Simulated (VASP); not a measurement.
# SrIr2 (Fd-3m) in VASP: notebook

Runs on SrIr2. Level: r2SCAN. Tasks: single point.

Everything below comes from runs of VASP 6.6.1. Logs are shortened: lines on timing, memory, paths and dates and some standing lists are left out, and cuts for length are marked.

## (1) The cell of the first run

It takes space group Fd-3m (No. 227, cubic). Conventional cell: a = 7.702 Å, b = 7.702 Å, c = 7.702 Å, α = 90.00°, β = 90.00°, γ = 90.00°. Within 4.2 Å of Sr (site symmetry -43m) lie 12 Ir at 3.19 Å and 4 Sr at 3.34 Å. Within 3.6 Å of Ir (site symmetry -3m) lie 6 Ir at 2.72 Å and 6 Sr at 3.19 Å.

## (2) Single point, r2SCAN

The input, POSCAR:

```
SrIr2
1.0
    0.0000000000      3.8510778400      3.8510778400
    3.8510778400      0.0000000000      3.8510778400
    3.8510778400      3.8510778400      0.0000000000
Sr Ir
2 4
Direct
    0.0000000000      0.0000000000      0.0000000000
    0.2500000000      0.2500000000      0.2500000000
    0.6250000000      0.6250000000      0.6250000000
    0.1250000000      0.6250000000      0.6250000000
    0.6250000000      0.6250000000      0.1250000000
    0.6250000000      0.1250000000      0.6250000000
```

The input, INCAR.step1:

```
SYSTEM = SrIr2
PREC     = Accurate       ! precision mode
ENCUT    = 520            ! plane-wave cutoff, eV
ISMEAR   = -1             ! smearing method
SIGMA    = 0.15           ! smearing width, eV
LREAL    = .False.        ! projectors in reciprocal space
LASPH    = .True.         ! aspherical terms in the spheres
NELM     = 100            ! most SCF steps
NBANDS   = 37             ! bands
GGA      = PE             ! functional
ALGO     = Normal         ! electronic algorithm
EDIFF    = 1E-4           ! SCF threshold, eV
LWAVE    = .True.         ! write WAVECAR
LCHARG   = .False.        ! write CHGCAR
```

The input, INCAR.step2:

```
SYSTEM = SrIr2
PREC     = Accurate       ! precision mode
ENCUT    = 520            ! plane-wave cutoff, eV
EDIFF    = 1E-6           ! SCF threshold, eV
ISMEAR   = -1             ! smearing method
SIGMA    = 0.15           ! smearing width, eV
LREAL    = .False.        ! projectors in reciprocal space
LASPH    = .True.         ! aspherical terms in the spheres
NELM     = 100            ! most SCF steps
ALGO     = Normal         ! electronic algorithm
ISIF     = 2              ! what is computed and relaxed
LWAVE    = .False.        ! write WAVECAR
LCHARG   = .True.         ! write CHGCAR
METAGGA  = R2SCAN         ! meta-GGA
LMIXTAU  = .True.       
LELF     = .True.         ! ELF
LVHAR    = .True.       
NBANDS   = 37             ! bands
ISTART   = 1
```

The input, KPOINTS:

```
regular mesh
0
Gamma
  8 8 8
  0 0 0
```

Potentials or basis: VASP PAW PBE potentials, release 64 (Sr_sv, Ir).

Command:

```
$ cat potpaw_PBE.64/Sr_sv/POTCAR potpaw_PBE.64/Ir/POTCAR > POTCAR
$ cp INCAR.step1 INCAR
$ mpirun -np 1 vasp_std > vasp.out
$ cp INCAR.step2 INCAR
$ mpirun -np 1 vasp_std > vasp.out
```

OUTCAR:

```text
SYSTEM = SrIr2
   PREC = Accurate
   ENCUT = 520
   EDIFF = 1E-6
   ISMEAR = -1
   LREAL = .False.
   LASPH = .True.
   NELM = 100
   ISIF = 2
   METAGGA = R2SCAN
   ISTART = 1

 ion  position               nearest neighbor table
   1  0.000  0.000  0.000-   3 3.19   5 3.19   6 3.19   3 3.19   4 3.19   5 3.19   3 3.19   4 3.19
                             6 3.19   4 3.19   5 3.19   6 3.19   2 3.34   2 3.34   2 3.34   2 3.34
   2  0.250  0.250  0.250-   4 3.19   5 3.19   6 3.19   3 3.19   4 3.19   6 3.19   3 3.19   4 3.19
                             5 3.19   3 3.19   5 3.19   6 3.19   1 3.34   1 3.34   1 3.34   1 3.34
   3  0.625  0.625  0.625-   4 2.72   5 2.72   6 2.72   5 2.72   6 2.72   4 2.72   1 3.19   2 3.19
                             1 3.19   2 3.19   1 3.19   2 3.19
   4  0.125  0.625  0.625-   3 2.72   5 2.72   6 2.72   3 2.72   5 2.72   6 2.72   2 3.19   1 3.19
                             1 3.19   2 3.19   2 3.19   1 3.19
   5  0.625  0.625  0.125-   3 2.72   3 2.72   4 2.72   6 2.72   6 2.72   4 2.72   1 3.19   2 3.19
                             1 3.19   2 3.19   1 3.19   2 3.19
   6  0.625  0.125  0.625-   3 2.72   5 2.72   3 2.72   4 2.72   5 2.72   4 2.72   2 3.19   1 3.19
                             2 3.19   2 3.19   1 3.19   1 3.19

  LATTYP: Found a face centered cubic cell.
 ALAT       =     7.7021556800

  Lattice vectors:

 A1 = (   0.0000000000,   3.8510778400,   3.8510778400)
 A2 = (   3.8510778400,   0.0000000000,   3.8510778400)
 A3 = (   3.8510778400,   3.8510778400,   0.0000000000)

Analysis of symmetry for initial positions (statically):
=====================================================================
 Subroutine PRICEL returns:
 Original cell was already a primitive cell.

 Routine SETGRP: Setting up the symmetry group for a
 face centered cubic supercell.

 Subroutine GETGRP returns: Found 48 space group operations
 (whereof 24 operations were pure point group operations)
 out of a pool of 48 trial point group operations.

The static configuration has the point symmetry T_d .
 The point group associated with its full space group is O_h .

Analysis of symmetry for dynamics (positions and initial velocities):
=====================================================================
 Subroutine PRICEL returns:
 Original cell was already a primitive cell.

 Routine SETGRP: Setting up the symmetry group for a
 face centered cubic supercell.

 Subroutine GETGRP returns: Found 48 space group operations
 (whereof 24 operations were pure point group operations)
 out of a pool of 48 trial point group operations.

The dynamic configuration has the point symmetry T_d .
 The point group associated with its full space group is O_h .

 Subroutine INISYM returns: Found 48 space group operations
 (whereof 24 operations are pure point group operations),
 and found     1 'primitive' translations

----------------------------------------------------------------------------------------

                                     Primitive cell

  volume of cell :     114.2291

  direct lattice vectors                    reciprocal lattice vectors
     0.000000000  3.851077840  3.851077840    -0.129833782  0.129833782  0.129833782
     3.851077840  0.000000000  3.851077840     0.129833782 -0.129833782  0.129833782
     3.851077840  3.851077840  0.000000000     0.129833782  0.129833782 -0.129833782

  length of vectors
     5.446246511  5.446246511  5.446246511     0.224878707  0.224878707  0.224878707

  position of ions in fractional coordinates (direct lattice)
     0.000000000  0.000000000  0.000000000
     0.250000000  0.250000000  0.250000000
     0.625000000  0.625000000  0.625000000
     0.125000000  0.625000000  0.625000000
     0.625000000  0.625000000  0.125000000
     0.625000000  0.125000000  0.625000000

  ion indices of the primitive-cell ions
   primitive index   ion index
                 1           1
                 2           2
                 3           3
                 4           4
                 5           5
                 6           6

----------------------------------------------------------------------------------------

 KPOINTS: regular mesh

Automatic generation of k-mesh.
 Grid dimensions read from file:
 generate k-points for:    8    8    8

 Generating k-lattice:

  Cartesian coordinates                     Fractional coordinates (reciprocal lattice)
    -0.016229223  0.016229223  0.016229223     0.125000000  0.000000000  0.000000000
     0.016229223 -0.016229223  0.016229223     0.000000000  0.125000000  0.000000000
     0.016229223  0.016229223 -0.016229223     0.000000000  0.000000000  0.125000000

  Length of vectors
     0.028109838  0.028109838  0.028109838

  Shift w.r.t. Gamma in fractional coordinates (k-lattice)
     0.000000000  0.000000000  0.000000000

 Subroutine IBZKPT returns following result:
 ===========================================

 Found     29 irreducible k-points:

 Following reciprocal coordinates:
            Coordinates               Weight
  0.000000  0.000000  0.000000      1.000000
  0.125000  0.000000  0.000000      8.000000
  0.250000  0.000000  0.000000      8.000000
  0.375000  0.000000  0.000000      8.000000
  0.500000  0.000000  0.000000      4.000000
  0.125000  0.125000  0.000000      6.000000
[... 16 lines left out ...]
  0.500000  0.250000  0.125000     48.000000
 -0.375000  0.250000  0.125000     24.000000
 [... further k-points ...]
   k-points           NKPTS =     29   k-points in BZ     NKDIM =     29   number of bands    NBANDS=     37
   number of dos      NEDOS =    301   number of ions     NIONS =      6
   total plane-waves  NPLWV =  74088
   dimension x,y,z NGX =    42 NGY =   42 NGZ =   42
   dimension x,y,z NGXF=    84 NGYF=   84 NGZF=   84
   ions per type =               2   4
   NGX,Y,Z   is equivalent  to a cutoff of  12.82, 12.82, 12.82 a.u.
   NGXF,Y,Z  is equivalent  to a cutoff of  25.64, 25.64, 25.64 a.u.
 SYSTEM =  SrIr2
   PREC   = accura    normal or accurate (medium, high low for compatibility)
   ISTART =      1    job   : 0-new  1-cont  2-samecut
   ICHARG =      0    charge: 1-file 2-atom 10-const
   ISPIN  =      1    spin polarized calculation?
   LNONCOLLINEAR =      F non collinear calculations
   LSORBIT =      F    spin-orbit coupling
   LASPH  =      T    aspherical Exc in radial PAW
   ENCUT  =  520.0 eV  38.22 Ry    6.18 a.u.  10.13 10.13 10.13*2*pi/ulx,y,z
   NELM   =    100;   NELMIN=  2; NELMDL=  0     # of ELM steps
   EDIFF  = 0.1E-05   stopping-criterion for ELM
   LREAL  =      F    real-space projection
   EDIFFG = 0.1E-04   stopping-criterion for IOM
   NSW    =      0    number of steps for IOM
   IBRION =     -1    ionic relax: 0-MD 1-quasi-New 2-CG
   NFREE  =      0    steps in history (QN), initial steepest desc. (CG)
   ISIF   =      2    stress and relaxation
   ISYM   =      2    0-nonsym 1-usesym 2-fastsym
   POTIM  = 0.5000    time-step for ionic-motion
   TEBEG  =    0.0;   TEEND  =   0.0 temperature during run
   PSTRESS=    0.0 pullay stress
   NELECT =      56.0000    total number of electrons
   NUPDOWN=      -1.0000    fix difference up-down
   EMIN   =  10.00;   EMAX   =-10.00  energy-range for DOS
   EFERMI =   0.00;   METHOD = LEGACY
   ISMEAR =    -1;   SIGMA  =   0.15  broadening in eV -4-tet -1-fermi 0-gaus
   EFERMI_NEDOS =   21; number of points for ismear=-14 and -15
   IALGO  =     38    algorithm
   IMIX   =      4    mixing-type and parameters
     AMIX     =   0.40;   BMIX     =  1.00
     AMIX_MAG =   1.60;   BMIX_MAG =  1.00
  volume/ion in A,a.u.               =      19.04       128.48
  Fermi-wavevector in a.u.,A,eV,Ry     =   1.290858  2.439368 22.671591  1.666315
  Thomas-Fermi vector in A             =   2.422664
   LORBIT       =      0    0 simple, 1 ext, 2 COOP (PROOUT), +10 PAW based schemes
   METAGGA = R2SCAN    functional components
   LHFCALC =     F    Hartree Fock is set to
   AEXX    =    0.0000 exact exchange contribution
   IVDW    =     0    specifies the selected vdW correction
   LEPSILON=     F    determine dielectric tensor
   LRPA    =     F    only Hartree local field effects (RPA)
 non-spin polarized calculation
  energy-cutoff  :      520.00
  volume of cell :      114.23
 maximum number of plane-waves:      3119
 NGX is ok and might be reduce to    42
   NGX = 21   NGY = 21   NGZ = 21

 number of electron      55.9999996 magnetization

 Free energy of the ion-electron system (eV)
  ---------------------------------------------------
  ext. energy  EPLUGINS =         0.00000000
  ---------------------------------------------------
  free energy    TOTEN  =      -241.91920409 eV

  energy without entropy =     -241.52003313  energy(sigma->0) =     -241.71961861

 E-fermi :   5.9653     XC(G=0): -12.7289

 val. band max:        5.9599547859   @ k =   0.5000   0.0000   0.0000
 cond. band min:       5.9801002640   @ k =  -0.3750   0.2500   0.1250
 fundamental gap:      0.0201454781
 Fermi energy:         5.9653142293

 k-point     1 :       0.0000    0.0000    0.0000
  band No.  band energies     occupation
      1     -29.6112      2.00000
      2     -29.4035      2.00000
      3     -11.3673      2.00000
      4     -11.3673      2.00000
      5     -11.3673      2.00000
      6     -10.8473      2.00000
[... 29 lines left out ...]
     36      10.9180      0.00000
     37      10.9180      0.00000

 k-point     2 :       0.1250    0.0000    0.0000
  band No.  band energies     occupation
      1     -29.6050      2.00000
      2     -29.4095      2.00000
      3     -11.3735      2.00000
      4     -11.3735      2.00000
      5     -11.3629      2.00000
      6     -10.8620      2.00000
[... 29 lines left out ...]
     36      10.7911      0.00000
     37      10.7911      0.00000

 k-point     3 :       0.2500    0.0000    0.0000
  band No.  band energies     occupation
      1     -29.5885      2.00000
      2     -29.4257      2.00000
      3     -11.3876      2.00000
      4     -11.3876      2.00000
      5     -11.3730      2.00000
      6     -10.8728      2.00000
[... 29 lines left out ...]
     36      10.5123      0.00000
     37      10.5123      0.00000
[... 761 lines left out ...]
 k-point    23 :       0.5000    0.2500    0.1250
  band No.  band energies     occupation
      1     -29.5538      2.00000
      2     -29.4598      2.00000
      3     -11.4983      2.00000
      4     -11.4300      2.00000
      5     -11.2642      2.00000
      6     -10.9652      2.00000
[... 29 lines left out ...]
     36      10.3276      0.00000
     37      10.5509      0.00000

 k-point    24 :      -0.3750    0.2500    0.1250
  band No.  band energies     occupation
      1     -29.5424      2.00000
      2     -29.4710      2.00000
      3     -11.5170      2.00000
      4     -11.4369      2.00000
      5     -11.2612      2.00000
      6     -10.9637      2.00000
[... 29 lines left out ...]
     36      10.3147      0.00000
     37      11.1370      0.00000

 [... further k-points ...]
[... 5 lines left out ...]
  --------------------------------------------------------------------------------------
  -------------------------------------------------------------------------------------
  Total        0.6156108      0.6156108      0.6156108      0.0000000      0.0000000     -0.0000000
  in kB        8.6345548      8.6345548      8.6345548      0.0000000      0.0000000     -0.0000000
  external PRESSURE =       8.6345548 kB  Pullay stress =       0.0000000 kB

 VOLUME and BASIS-vectors are now :
 -----------------------------------------------------------------------------
  energy-cutoff  :      520.00
  volume of cell :      114.23
      direct lattice vectors                 reciprocal lattice vectors
     0.000000000  3.851077840  3.851077840    -0.129833782  0.129833782  0.129833782
     3.851077840  0.000000000  3.851077840     0.129833782 -0.129833782  0.129833782
     3.851077840  3.851077840  0.000000000     0.129833782  0.129833782 -0.129833782

 POSITION                                       TOTAL-FORCE (eV/Angst)
 -----------------------------------------------------------------------------------
      0.00000      0.00000      0.00000        -0.000000      0.000000     -0.000000
      1.92554      1.92554      1.92554         0.000000     -0.000000      0.000000
      4.81385      4.81385      4.81385        -0.000000      0.000000     -0.000000
      4.81385      2.88831      2.88831        -0.000000      0.000000     -0.000000
      2.88831      2.88831      4.81385        -0.000000      0.000000     -0.000000
      2.88831      4.81385      2.88831        -0.000000      0.000000     -0.000000
 -----------------------------------------------------------------------------------
    total drift:                                0.000000      0.000000      0.000000

  FREE ENERGIE OF THE ION-ELECTRON SYSTEM (eV)
  ---------------------------------------------------
  free  energy   TOTEN  =      -241.9192040881 eV

  energy  without entropy=     -241.5200331291  energy(sigma->0) =     -241.71961861
```

Run time: 6.8 min. Hardware: 1 thread of Intel Xeon Platinum 8375C at 2.90GHz (Ice Lake), shared host; peak memory 0.34 GiB.

Results:

```yaml
Free_energy: -241.9192 eV
Pressure: 0.9 GPa
Band_gap_on_the_k_mesh: zero (bands 28 and 29 overlap by 1.18 eV)
```

Levels at points of the mesh, in eV from the Fermi level:
```
           k point  band 24  band 25  band 26  band 27  band 28  band 29  band 30  band 31  band 32  band 33
(0.00, 0.00, 0.00)    -0.35    -0.23    -0.23     0.99     0.99     1.29     1.44     1.44     1.44     2.39
(0.50, 0.00, 0.00)    -1.83    -0.48    -0.48    -0.46    -0.01    -0.01     2.00     2.39     2.73     2.73
(0.50, 0.50, 0.00)    -2.12    -1.72    -1.72    -0.34    -0.34    -0.18    -0.18     2.07     2.07     4.16
```

Caveat: the PAW data sets were made with another functional, which shifts forces and pressure a little; spin-orbit coupling is left out, which moves the levels of the heavy elements.

## (3) Single point, r2SCAN (16.72 Å³/atom)

This run uses another cell than the first one, of 16.72 Å³/atom.

POSCAR, as its differences from that of step 2:

```diff
@@ -2,5 +2,5 @@
 1.0
-    0.0000000000      3.8510778400      3.8510778400
-    3.8510778400      0.0000000000      3.8510778400
-    3.8510778400      3.8510778400      0.0000000000
+    0.0000000000      3.6878138219      3.6878138219
+    3.6878138219      0.0000000000      3.6878138219
+    3.6878138219      3.6878138219      0.0000000000
 Sr Ir
```

INCAR.step1, as its differences from that of step 2:

```diff
@@ -3,4 +3,4 @@
 ENCUT    = 520            ! plane-wave cutoff, eV
-ISMEAR   = -1             ! smearing method
-SIGMA    = 0.15           ! smearing width, eV
+ISMEAR   = 0              ! smearing method
+SIGMA    = 0.1            ! smearing width, eV
 LREAL    = .False.        ! projectors in reciprocal space
```

The input, INCAR.step2:

```
SYSTEM = SrIr2
PREC     = Accurate       ! precision mode
ENCUT    = 520            ! plane-wave cutoff, eV
EDIFF    = 1E-6           ! SCF threshold, eV
ISMEAR   = 0              ! smearing method
SIGMA    = 0.1            ! smearing width, eV
LREAL    = .False.        ! projectors in reciprocal space
LASPH    = .True.         ! aspherical terms in the spheres
NELM     = 100            ! most SCF steps
ALGO     = Normal         ! electronic algorithm
ISIF     = 2              ! what is computed and relaxed
LWAVE    = .False.        ! write WAVECAR
LCHARG   = .False.        ! write CHGCAR
METAGGA  = R2SCAN         ! meta-GGA
LMIXTAU  = .True.       
NBANDS   = 37             ! bands
ISTART   = 1
```

The input, KPOINTS:

```
Automatic mesh
0
Gamma
  8 8 8
  0 0 0
```

Potentials or basis: VASP PAW PBE potentials, release 64 (Sr_sv, Ir).

Command:

```
$ cat potpaw_PBE.64/Sr_sv/POTCAR potpaw_PBE.64/Ir/POTCAR > POTCAR
$ cp INCAR.step1 INCAR
$ mpirun -np 1 vasp_std > vasp.out
$ cp INCAR.step2 INCAR
$ mpirun -np 1 vasp_std > vasp.out
```

Wall time 3.6 min (1 thread of Intel Xeon 6975P-C (Granite Rapids), shared host); peak memory 0.31 GiB.

It converged, with:

```yaml
Free_energy: -240.5615 eV
Pressure: 29.6 GPa
Band_gap_on_the_k_mesh: zero (bands 28 and 29 overlap by 1.05 eV)
```

Levels at points of the mesh, in eV from the Fermi level:
```csv
k point,band 24,band 25,band 26,band 27,band 28,band 29,band 30,band 31,band 32,band 33
"(0.00, 0.00, 0.00)",-0.42,-0.28,-0.28,0.70,0.70,1.53,1.56,1.56,1.56,2.96
"(0.50, 0.00, 0.00)",-2.13,-0.58,-0.58,-0.56,0.02,0.02,2.27,2.79,2.79,2.96
"(0.50, 0.50, 0.00)",-2.54,-1.95,-1.95,-0.41,-0.41,-0.23,-0.23,2.30,2.30,4.85
```

Caveat: the cell stands under pressure; the PAW data sets were made with another functional, which shifts forces and pressure a little; spin-orbit coupling is left out, which moves the levels of the heavy elements.

(Part 1 of 2 ends here.)
